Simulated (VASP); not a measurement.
# AlN: quasiparticle gap under strain, part 4 of 5

Wanted: the deformation potential of the gap of AlN, from G0W0. The cell is of the wurtzite type, one of the forms listed for this formula. The start is a cell from a database of measured crystal structures.

VASP 6.6.1, plane waves and PAW; the level of theory is named at each step.

So far, quasiparticle gap on the mesh (eV): step 5 (G0W0) 5.79. Also gap on the k-mesh (eV): step 4 (empty bands) 4.18; step 6 (ground state of a strained cell, scale 0.98) 4.59.

The database entry behind the starting cell differs from later determinations by our own check (inner coordinate u about 0.002 short), so it need not match the best structure at ambient conditions.

**8. G0W0, scale 0.98**

This step: G0W0 on PBE; plane waves and PAW (Al_GW, N_GW) (VASP 6.6.1).

G0W0 on the strained cell, with unchanged settings.

INCAR reads:

```
SYSTEM = AlN
PREC = Accurate
ENCUT = 450
ISMEAR = 0
SIGMA = 0.01
LREAL = .FALSE.
GGA = PE
NBANDS = 176
ALGO = EVGW0
NELMGW = 1
ENCUTGW = 150
NOMEGA = 48
PRECFOCK = Fast
NBANDSGW = 16
LWAVE = .FALSE.
LCHARG = .FALSE.
```

POSCAR reads:

```
AlN
1.0
    3.0507400000      0.0000000000      0.0000000000
   -1.5253700000      2.6420183404      0.0000000000
    0.0000000000      0.0000000000      4.9810000000
Al N
2 2
Direct
    0.6666666667      0.3333333333      0.4990015937
    0.3333333333      0.6666666667      0.9990015937
    0.6666666667      0.3333333333      0.8809984063
    0.3333333333      0.6666666667      0.3809984063
```

KPOINTS reads:

```
Automatic mesh
0
Gamma
6 6 4
0 0 0
```

PAW data sets: Al_GW and N_GW (PBE family, release 64).

On the command line:

```sh
> mpirun -np 8 vasp_std
```

Output:

```text
[banner, memory and clock lines left out]
running    8 mpi-ranks, on    1 nodes
[...]
[... a notice as in an earlier step ...]

 [... a notice as in an earlier step ...]

 LDA part: xc-table for (Slater+PW92), standard interpolation
 found WAVECAR, reading the header
 POSCAR, INCAR and KPOINTS ok, starting setup
[...]
reading WAVECAR
 the WAVECAR file was read successfully
 initial charge from wavefunction
 available memory per node:    124.49 GB, setting MAXMEM to    127473

 The Fermi energy was updated, please check that it is located mid-gap
 values below the HOMO (VB) or above the LUMO (CB) will cause erroneous energies
 E-fermi :   7.7130

 calculate exact exchange contribution
 the WAVEDER file was read successfully
energies w=
    0.000    0.000    0.811    0.000    1.618    0.000    2.419    0.000
    3.211    0.000    3.992    0.000    4.760    0.000    5.514    0.000
    6.254    0.000    6.980    0.000    7.694    0.000    8.395    0.000
[...]
total number of BLAS operations       2904.25 Gflops
NQ=  17    0.3333   -0.0000    0.5000,
|.........|.........|.........|.........|.........|.........|.........|.........
 performed      14106000 updates of chi_q(r,r)
 total number of BLAS operations       3106.10 Gflops
NQ=  18    0.5000    0.0000    0.5000,
|.........|.........|.........|.........|.........|.........|.........|.........
 performed      14797000 updates of chi_q(r,r)
 total number of BLAS operations       3269.68 Gflops
NQ=  19    0.1667    0.1667    0.5000,
|.........|.........|.........|.........|.........|.........|.........|.........
 performed      15724000 updates of chi_q(r,r)
 total number of BLAS operations       3479.16 Gflops
NQ=  20    0.3333    0.1667    0.5000,
|.........|.........|.........|.........|.........|.........|.........|.........
 performed      16786000 updates of chi_q(r,r)
 total number of BLAS operations       3724.91 Gflops
NQ=  21    0.3333    0.3333    0.5000,
|.........|.........|.........|.........|.........|.........|.........|.........
 performed      17387000 updates of chi_q(r,r)
 total number of BLAS operations       3851.11 Gflops
 resolving degeneracies of screened two electron integrals

 calculate QP shifts <psi_nk| G(iteration)W_0 |psi_nk>: iteration 1
 entering main loop
```

The job ended after 86 s (8 MPI ranks of Intel Xeon 6975P-C (Granite Rapids), shared host; peak memory 1.9 GiB).

Parts of OUTCAR (step 8):

```text
 QP shifts <psi_nk| G(iteration)W_0 |psi_nk>: iteration 1
 for sc-GW calculations column KS-energies equals QP-energies in previous step
 and V_xc(KS)=  KS-energies - (<T + V_ion + V_H > + <T+V_H+V_ion>^1  + <V_x>^1)
 k-point   1 :       0.0000    0.0000    0.0000
  band No.  KS-energies  QP-energies   sigma(KS)   V_xc(KS)     V^pw_x(r,r')   Z            occupation Imag(sigma)
    ...
      5       4.6751       3.6791     -17.7744     -16.4934     -20.8324       0.7775       2.0000       0.0986
      6       5.2826       4.3697     -18.0830     -16.9163     -21.0037       0.7825       2.0000       0.0935
      7       5.2826       4.3697     -18.0830     -16.9163     -21.0037       0.7825       2.0000       0.0935
      8       5.4172       4.5596     -17.9942     -16.8978     -20.8084       0.7822       2.0000       0.0917
      9      10.0088      10.7830     -11.6821     -12.6330      -7.8754       0.8143       0.0000      -0.0687
     10      12.6832      13.5590     -10.1183     -11.1858      -5.7982       0.8205       0.0000      -0.0828
     11      16.3205      17.5152     -12.5521     -14.1302      -7.1461       0.7571       0.0000      -0.1634
     12      17.1062      18.0037      -8.9479     -10.0605      -4.0258       0.8067       0.0000      -0.1298
    ...

[... 2 parts as in an earlier step ...]

[... 1 further part left out ...]
[key lines of the parts left out:]
E-fermi :   7.7130
```

The gap is now 6.223 eV, +434 meV against the unstrained cell.

**9. Ground state of a strained cell, scale 0.99**

This step: PBE; plane waves and PAW (Al_GW, N_GW) (VASP 6.6.1).

The two in-plane lattice vectors are scaled by 0.99, at the same cutoff, mesh and band count, and the chain is run again.

INCAR reads:

```
SYSTEM = AlN
PREC = Accurate
ENCUT = 450
EDIFF = 1E-08
NELM = 100
ISMEAR = 0
SIGMA = 0.01
LREAL = .FALSE.
ALGO = Normal
GGA = PE
NBANDS = 14
LORBIT = 11
LWAVE = .TRUE.
LCHARG = .FALSE.
KPAR = 8
```

POSCAR, as its differences from that of step 8:

```diff
@@ -2,4 +2,4 @@
 1.0
-    3.0507400000      0.0000000000      0.0000000000
-   -1.5253700000      2.6420183404      0.0000000000
+    3.0818700000      0.0000000000      0.0000000000
+   -1.5409350000      2.6689777112      0.0000000000
     0.0000000000      0.0000000000      4.9810000000
```

KPOINTS is that of step 8.

On the command line:

```sh
> mpirun -np 8 vasp_std
```

Output:

```text
[... set-up lines as in an earlier step ...]
 entering main loop
       N       E                     dE             d eps       ncg     rms          rms(c)
DAV:   1     0.532624992167E+02    0.53262E+02   -0.68813E+03   588   0.926E+02
DAV:   2    -0.306342444483E+02   -0.83897E+02   -0.75801E+02   950   0.254E+02
DAV:   3    -0.345206309562E+02   -0.38864E+01   -0.38641E+01   822   0.482E+01
DAV:   4    -0.345690128596E+02   -0.48382E-01   -0.48371E-01   684   0.707E+00
[...]
DAV:  13    -0.297840480291E+02    0.10282E-05   -0.47330E-06   910   0.216E-02    0.829E-04
DAV:  14    -0.297840480643E+02   -0.35186E-07   -0.15978E-07   720   0.352E-03    0.547E-04
DAV:  15    -0.297840480725E+02   -0.81872E-08   -0.50860E-09   636   0.870E-04
   1 F= -.29784048E+02 E0= -.29784048E+02  d E =-.873040E-35
 writing wavefunctions
```

Run time: 2.6 s. Hardware: 8 MPI ranks; peak memory 1.2 GiB; 13 s of CPU time.

From OUTCAR (step 9):

```text
  Total        1.8143820      1.8143820      0.7046325      0.0000000      0.0000000     -0.0000000
  in kB       70.9518137     70.9518137     27.5548132      0.0000000      0.0000000     -0.0000000
  external PRESSURE =      56.4861469 kB  Pullay stress =       0.0000000 kB

 POSITION                                       TOTAL-FORCE (eV/Angst)
 -----------------------------------------------------------------------------------
      1.54094      0.88966      2.48553         0.000000      0.000000      0.116946
     -0.00000      1.77932      4.97603         0.000000     -0.000000      0.116946
      1.54094      0.88966      4.38825         0.000000      0.000000     -0.116946
     -0.00000      1.77932      1.89775        -0.000000      0.000000     -0.116946
 -----------------------------------------------------------------------------------
    total drift:                               -0.000000     -0.000000      0.000094

  FREE ENERGIE OF THE ION-ELECTRON SYSTEM (eV)
  ---------------------------------------------------
  free  energy   TOTEN  =       -29.7840480725 eV

  energy  without entropy=      -29.7840480725  energy(sigma->0) =      -29.78404807

[... 1 part as in an earlier step ...]

[... 2 further parts left out ...]
[key lines of the parts left out:]
E-fermi :   5.3622
```

The run ends at a pressure of 5.65 GPa, with forces up to 0.12 eV/Å.

**10. Empty bands, scale 0.99**

The empty bands are made again, for the run that follows.

INCAR reads:

```
SYSTEM = AlN
PREC = Accurate
ENCUT = 450
ISMEAR = 0
SIGMA = 0.01
LREAL = .FALSE.
GGA = PE
NBANDS = 176
ALGO = Exact
NELM = 1
LWAVE = .TRUE.
LCHARG = .FALSE.
LOPTICS = .TRUE.
NEDOS = 1000
CSHIFT = 0.1
```

POSCAR is that of step 9.

KPOINTS is that of step 9.

On the command line:

```sh
> mpirun -np 8 vasp_std
```

Output:

```text
[... set-up lines as in an earlier step ...]
 entering main loop
       N       E                     dE             d eps       ncg     rms          rms(c)
DIA:   1    -0.297840480750E+02   -0.29784E+02    0.00000E+00     0   0.000E+00
   1 F= -.29784048E+02 E0= -.29784048E+02  d E =-.560018E-89
 writing wavefunctions
 optical routines
 imaginary and real dielectric function
 recalculating local potential from charge density
 direction            1
 direction            2
 direction            3
```

Run time: 7.2 s. Hardware: 8 MPI ranks; peak memory 1.4 GiB.

Parts of OUTCAR (step 10):

```text
  Total        1.8129062      1.8129062      0.7031487      0.0000000      0.0000000      0.0000000
  in kB       70.8941043     70.8941043     27.4967890      0.0000000      0.0000000      0.0000000
  external PRESSURE =      56.4283325 kB  Pullay stress =       0.0000000 kB

 POSITION                                       TOTAL-FORCE (eV/Angst)
 -----------------------------------------------------------------------------------
      1.54094      0.88966      2.48553         0.000000      0.000000      0.116949
     -0.00000      1.77932      4.97603        -0.000000     -0.000000      0.116949
      1.54094      0.88966      4.38825        -0.000000     -0.000000     -0.116949
     -0.00000      1.77932      1.89775         0.000000      0.000000     -0.116949
 -----------------------------------------------------------------------------------
    total drift:                               -0.000000     -0.000000      0.000105

  FREE ENERGIE OF THE ION-ELECTRON SYSTEM (eV)
  ---------------------------------------------------
  free  energy   TOTEN  =       -29.7840480750 eV

  energy  without entropy=      -29.7840480750  energy(sigma->0) =      -29.78404807

[... 2 parts as in an earlier step ...]

[... 1 further part left out ...]
[key lines of the parts left out:]
E-fermi :   5.4181
```

**11. G0W0, scale 0.99**

This step: G0W0 on PBE; plane waves and PAW (Al_GW, N_GW) (VASP 6.6.1).

INCAR reads:

```
SYSTEM = AlN
PREC = Accurate
ENCUT = 450
ISMEAR = 0
SIGMA = 0.01
LREAL = .FALSE.
GGA = PE
NBANDS = 176
ALGO = EVGW0
NELMGW = 1
ENCUTGW = 150
NOMEGA = 48
PRECFOCK = Fast
NBANDSGW = 16
LWAVE = .FALSE.
LCHARG = .FALSE.
```

POSCAR is that of step 10.

KPOINTS is that of step 10.

On the command line:

```sh
> mpirun -np 8 vasp_std
```

Output:

```text
[banner, memory and clock lines left out]
running    8 mpi-ranks, on    1 nodes
[...]
[... a notice as in an earlier step ...]

 [... a notice as in an earlier step ...]

 LDA part: xc-table for (Slater+PW92), standard interpolation
 found WAVECAR, reading the header
 POSCAR, INCAR and KPOINTS ok, starting setup
[...]
reading WAVECAR
 the WAVECAR file was read successfully
 initial charge from wavefunction
 available memory per node:    123.66 GB, setting MAXMEM to    126630

 The Fermi energy was updated, please check that it is located mid-gap
 values below the HOMO (VB) or above the LUMO (CB) will cause erroneous energies
 E-fermi :   7.4713

 calculate exact exchange contribution
 the WAVEDER file was read successfully
energies w=
    0.000    0.000    0.806    0.000    1.608    0.000    2.404    0.000
    3.191    0.000    3.966    0.000    4.729    0.000    5.479    0.000
    6.214    0.000    6.936    0.000    7.645    0.000    8.342    0.000
[...]
total number of BLAS operations       3057.55 Gflops
NQ=  17    0.3333    0.0000    0.5000,
|.........|.........|.........|.........|.........|.........|.........|.........
 performed      14106000 updates of chi_q(r,r)
 total number of BLAS operations       3259.40 Gflops
NQ=  18    0.5000    0.0000    0.5000,
|.........|.........|.........|.........|.........|.........|.........|.........
 performed      14797000 updates of chi_q(r,r)
 total number of BLAS operations       3438.56 Gflops
NQ=  19    0.1667    0.1667    0.5000,
|.........|.........|.........|.........|.........|.........|.........|.........
 performed      15724000 updates of chi_q(r,r)
 total number of BLAS operations       3658.13 Gflops
NQ=  20    0.3333    0.1667    0.5000,
|.........|.........|.........|.........|.........|.........|.........|.........
 performed      16786000 updates of chi_q(r,r)
 total number of BLAS operations       3903.88 Gflops
NQ=  21    0.3333    0.3333    0.5000,
|.........|.........|.........|.........|.........|.........|.........|.........
 performed      17387000 updates of chi_q(r,r)
 total number of BLAS operations       4049.47 Gflops
 resolving degeneracies of screened two electron integrals

 calculate QP shifts <psi_nk| G(iteration)W_0 |psi_nk>: iteration 1
 entering main loop
```

It took 99 s on 8 MPI ranks; peak memory 1.9 GiB.

Parts of OUTCAR (step 11):

```text
 QP shifts <psi_nk| G(iteration)W_0 |psi_nk>: iteration 1
 for sc-GW calculations column KS-energies equals QP-energies in previous step
 and V_xc(KS)=  KS-energies - (<T + V_ion + V_H > + <T+V_H+V_ion>^1  + <V_x>^1)
 k-point   1 :       0.0000    0.0000    0.0000
  band No.  KS-energies  QP-energies   sigma(KS)   V_xc(KS)     V^pw_x(r,r')   Z            occupation Imag(sigma)
    ...
      5       4.4615       3.4771     -17.6673     -16.3988     -20.7051       0.7760       2.0000       0.0982
      6       5.0945       4.1957     -17.9940     -16.8434     -20.8873       0.7812       2.0000       0.0929
      7       5.0945       4.1957     -17.9940     -16.8434     -20.8873       0.7812       2.0000       0.0929
      8       5.2783       4.4397     -17.9626     -16.8872     -20.7818       0.7799       2.0000       0.0913
      9       9.6643      10.4283     -11.6278     -12.5671      -7.8645       0.8133       0.0000      -0.0682
     10      12.2202      13.0791     -10.0270     -11.0754      -5.7485       0.8192       0.0000      -0.0824
     11      16.0271      17.2050     -12.4887     -14.0468      -7.1112       0.7559       0.0000      -0.1627
     12      16.6778      17.5588      -8.8830      -9.9767      -3.9833       0.8055       0.0000      -0.1284
    ...

[... 2 parts as in an earlier step ...]

[... 1 further part left out ...]
[key lines of the parts left out:]
E-fermi :   7.4713
```

The gap is now 5.989 eV, +199 meV against the unstrained cell.

**12. Ground state of a strained cell, scale 1.01**

This step: PBE; plane waves and PAW (Al_GW, N_GW) (VASP 6.6.1).

The two in-plane lattice vectors are scaled by 1.01, at the same cutoff, mesh and band count, and the chain is run again.

INCAR reads:

```
SYSTEM = AlN
PREC = Accurate
ENCUT = 450
EDIFF = 1E-08
NELM = 100
ISMEAR = 0
SIGMA = 0.01
LREAL = .FALSE.
ALGO = Normal
GGA = PE
NBANDS = 14
LORBIT = 11
LWAVE = .TRUE.
LCHARG = .FALSE.
KPAR = 8
```

POSCAR, as its differences from that of step 11:

```diff
@@ -2,4 +2,4 @@
 1.0
-    3.0818700000      0.0000000000      0.0000000000
-   -1.5409350000      2.6689777112      0.0000000000
+    3.1441300000      0.0000000000      0.0000000000
+   -1.5720650000      2.7228964528      0.0000000000
     0.0000000000      0.0000000000      4.9810000000
```

KPOINTS is that of step 11.

On the command line:

```sh
> mpirun -np 8 vasp_std
```

Output:

```text
[... set-up lines as in an earlier step ...]
 entering main loop
       N       E                     dE             d eps       ncg     rms          rms(c)
DAV:   1     0.505445344808E+02    0.50545E+02   -0.67856E+03   588   0.917E+02
DAV:   2    -0.302918646191E+02   -0.80836E+02   -0.74113E+02   922   0.246E+02
DAV:   3    -0.343958677527E+02   -0.41040E+01   -0.40817E+01   798   0.492E+01
DAV:   4    -0.344490737527E+02   -0.53206E-01   -0.53192E-01   702   0.736E+00
[...]
DAV:  13    -0.298187464211E+02    0.12607E-05   -0.64874E-06   978   0.259E-02    0.996E-04
DAV:  14    -0.298187464217E+02   -0.63130E-09   -0.26906E-07   732   0.521E-03    0.245E-04
DAV:  15    -0.298187464259E+02   -0.42143E-08   -0.15202E-08   674   0.132E-03
   1 F= -.29818746E+02 E0= -.29818746E+02  d E =-.436809E-13
 writing wavefunctions
```

Elapsed: 2.8 s, on 8 MPI ranks; peak memory 1.2 GiB.

OUTCAR, selected parts (step 12):

```text
  Total       -1.1008972     -1.1008972      0.0303442      0.0000000      0.0000000      0.0000000
  in kB      -41.3627305    -41.3627305      1.1400871      0.0000000      0.0000000      0.0000000
  external PRESSURE =     -27.1951246 kB  Pullay stress =       0.0000000 kB

 POSITION                                       TOTAL-FORCE (eV/Angst)
 -----------------------------------------------------------------------------------
      1.57207      0.90763      2.48553         0.000000     -0.000000     -0.103070
     -0.00000      1.81526      4.97603         0.000000      0.000000     -0.103070
      1.57207      0.90763      4.38825        -0.000000     -0.000000      0.103070
     -0.00000      1.81526      1.89775         0.000000      0.000000      0.103070
 -----------------------------------------------------------------------------------
    total drift:                                0.000000      0.000000      0.000389

  FREE ENERGIE OF THE ION-ELECTRON SYSTEM (eV)
  ---------------------------------------------------
  free  energy   TOTEN  =       -29.8187464259 eV

  energy  without entropy=      -29.8187464259  energy(sigma->0) =      -29.81874643

[... 1 part as in an earlier step ...]

[... 2 further parts left out ...]
[key lines of the parts left out:]
E-fermi :   5.0416
```

The run ends at a pressure of -2.72 GPa, with forces up to 0.10 eV/Å.

**13. Empty bands, scale 1.01**

The empty bands are made again, for the run that follows.

INCAR reads:

```
SYSTEM = AlN
PREC = Accurate
ENCUT = 450
ISMEAR = 0
SIGMA = 0.01
LREAL = .FALSE.
GGA = PE
NBANDS = 176
ALGO = Exact
NELM = 1
LWAVE = .TRUE.
LCHARG = .FALSE.
LOPTICS = .TRUE.
NEDOS = 1000
CSHIFT = 0.1
```

POSCAR is that of step 12.

KPOINTS is that of step 12.

On the command line:

```sh
> mpirun -np 8 vasp_std
```

Output:

```text
[... set-up lines as in an earlier step ...]
 entering main loop
       N       E                     dE             d eps       ncg     rms          rms(c)
DIA:   1    -0.298187464338E+02   -0.29819E+02    0.00000E+00     0   0.000E+00
   1 F= -.29818746E+02 E0= -.29818746E+02  d E =-.384785E-14
 writing wavefunctions
 optical routines
 imaginary and real dielectric function
 recalculating local potential from charge density
 direction            1
 direction            2
 direction            3
```

Elapsed: 8.2 s, on 8 MPI ranks; peak memory 1.4 GiB; 48 s of CPU time.

OUTCAR, selected parts (step 13):

```text
  Total       -1.1020507     -1.1020507      0.0292120      0.0000000      0.0000000      0.0000000
  in kB      -41.4060677    -41.4060677      1.0975466      0.0000000      0.0000000      0.0000000
  external PRESSURE =     -27.2381963 kB  Pullay stress =       0.0000000 kB

 POSITION                                       TOTAL-FORCE (eV/Angst)
 -----------------------------------------------------------------------------------
      1.57207      0.90763      2.48553         0.000000     -0.000000     -0.103076
     -0.00000      1.81526      4.97603         0.000000      0.000000     -0.103076
      1.57207      0.90763      4.38825         0.000000     -0.000000      0.103076
     -0.00000      1.81526      1.89775        -0.000000      0.000000      0.103076
 -----------------------------------------------------------------------------------
    total drift:                                0.000000      0.000000      0.000398

  FREE ENERGIE OF THE ION-ELECTRON SYSTEM (eV)
  ---------------------------------------------------
  free  energy   TOTEN  =       -29.8187464338 eV

  energy  without entropy=      -29.8187464338  energy(sigma->0) =      -29.81874643

[... 2 parts as in an earlier step ...]

[... 1 further part left out ...]
[key lines of the parts left out:]
E-fermi :   5.0443
```

(Continued in part 5 of 5.)

[Lines on the potential files, build, host, timing and source positions are cut from VASP's logs without a mark.]

[Logs are printed without paths, hosts, clocks, repeated set-up lines and the standing remarks that a program may print on its own settings, such as how far it seeks lower states.]

[Hosts, paths, dates, database ids (printed as entryN), source tags and the programs' standing remarks are cut or masked in the printed files.]

[Pressures printed for these runs are not shown converged in the cutoff: they can be off by several GPa and have the wrong sign.]

[In band tables of VASP the shares of atoms and orbitals are scaled to a sum of 1 inside the atoms' spheres.]
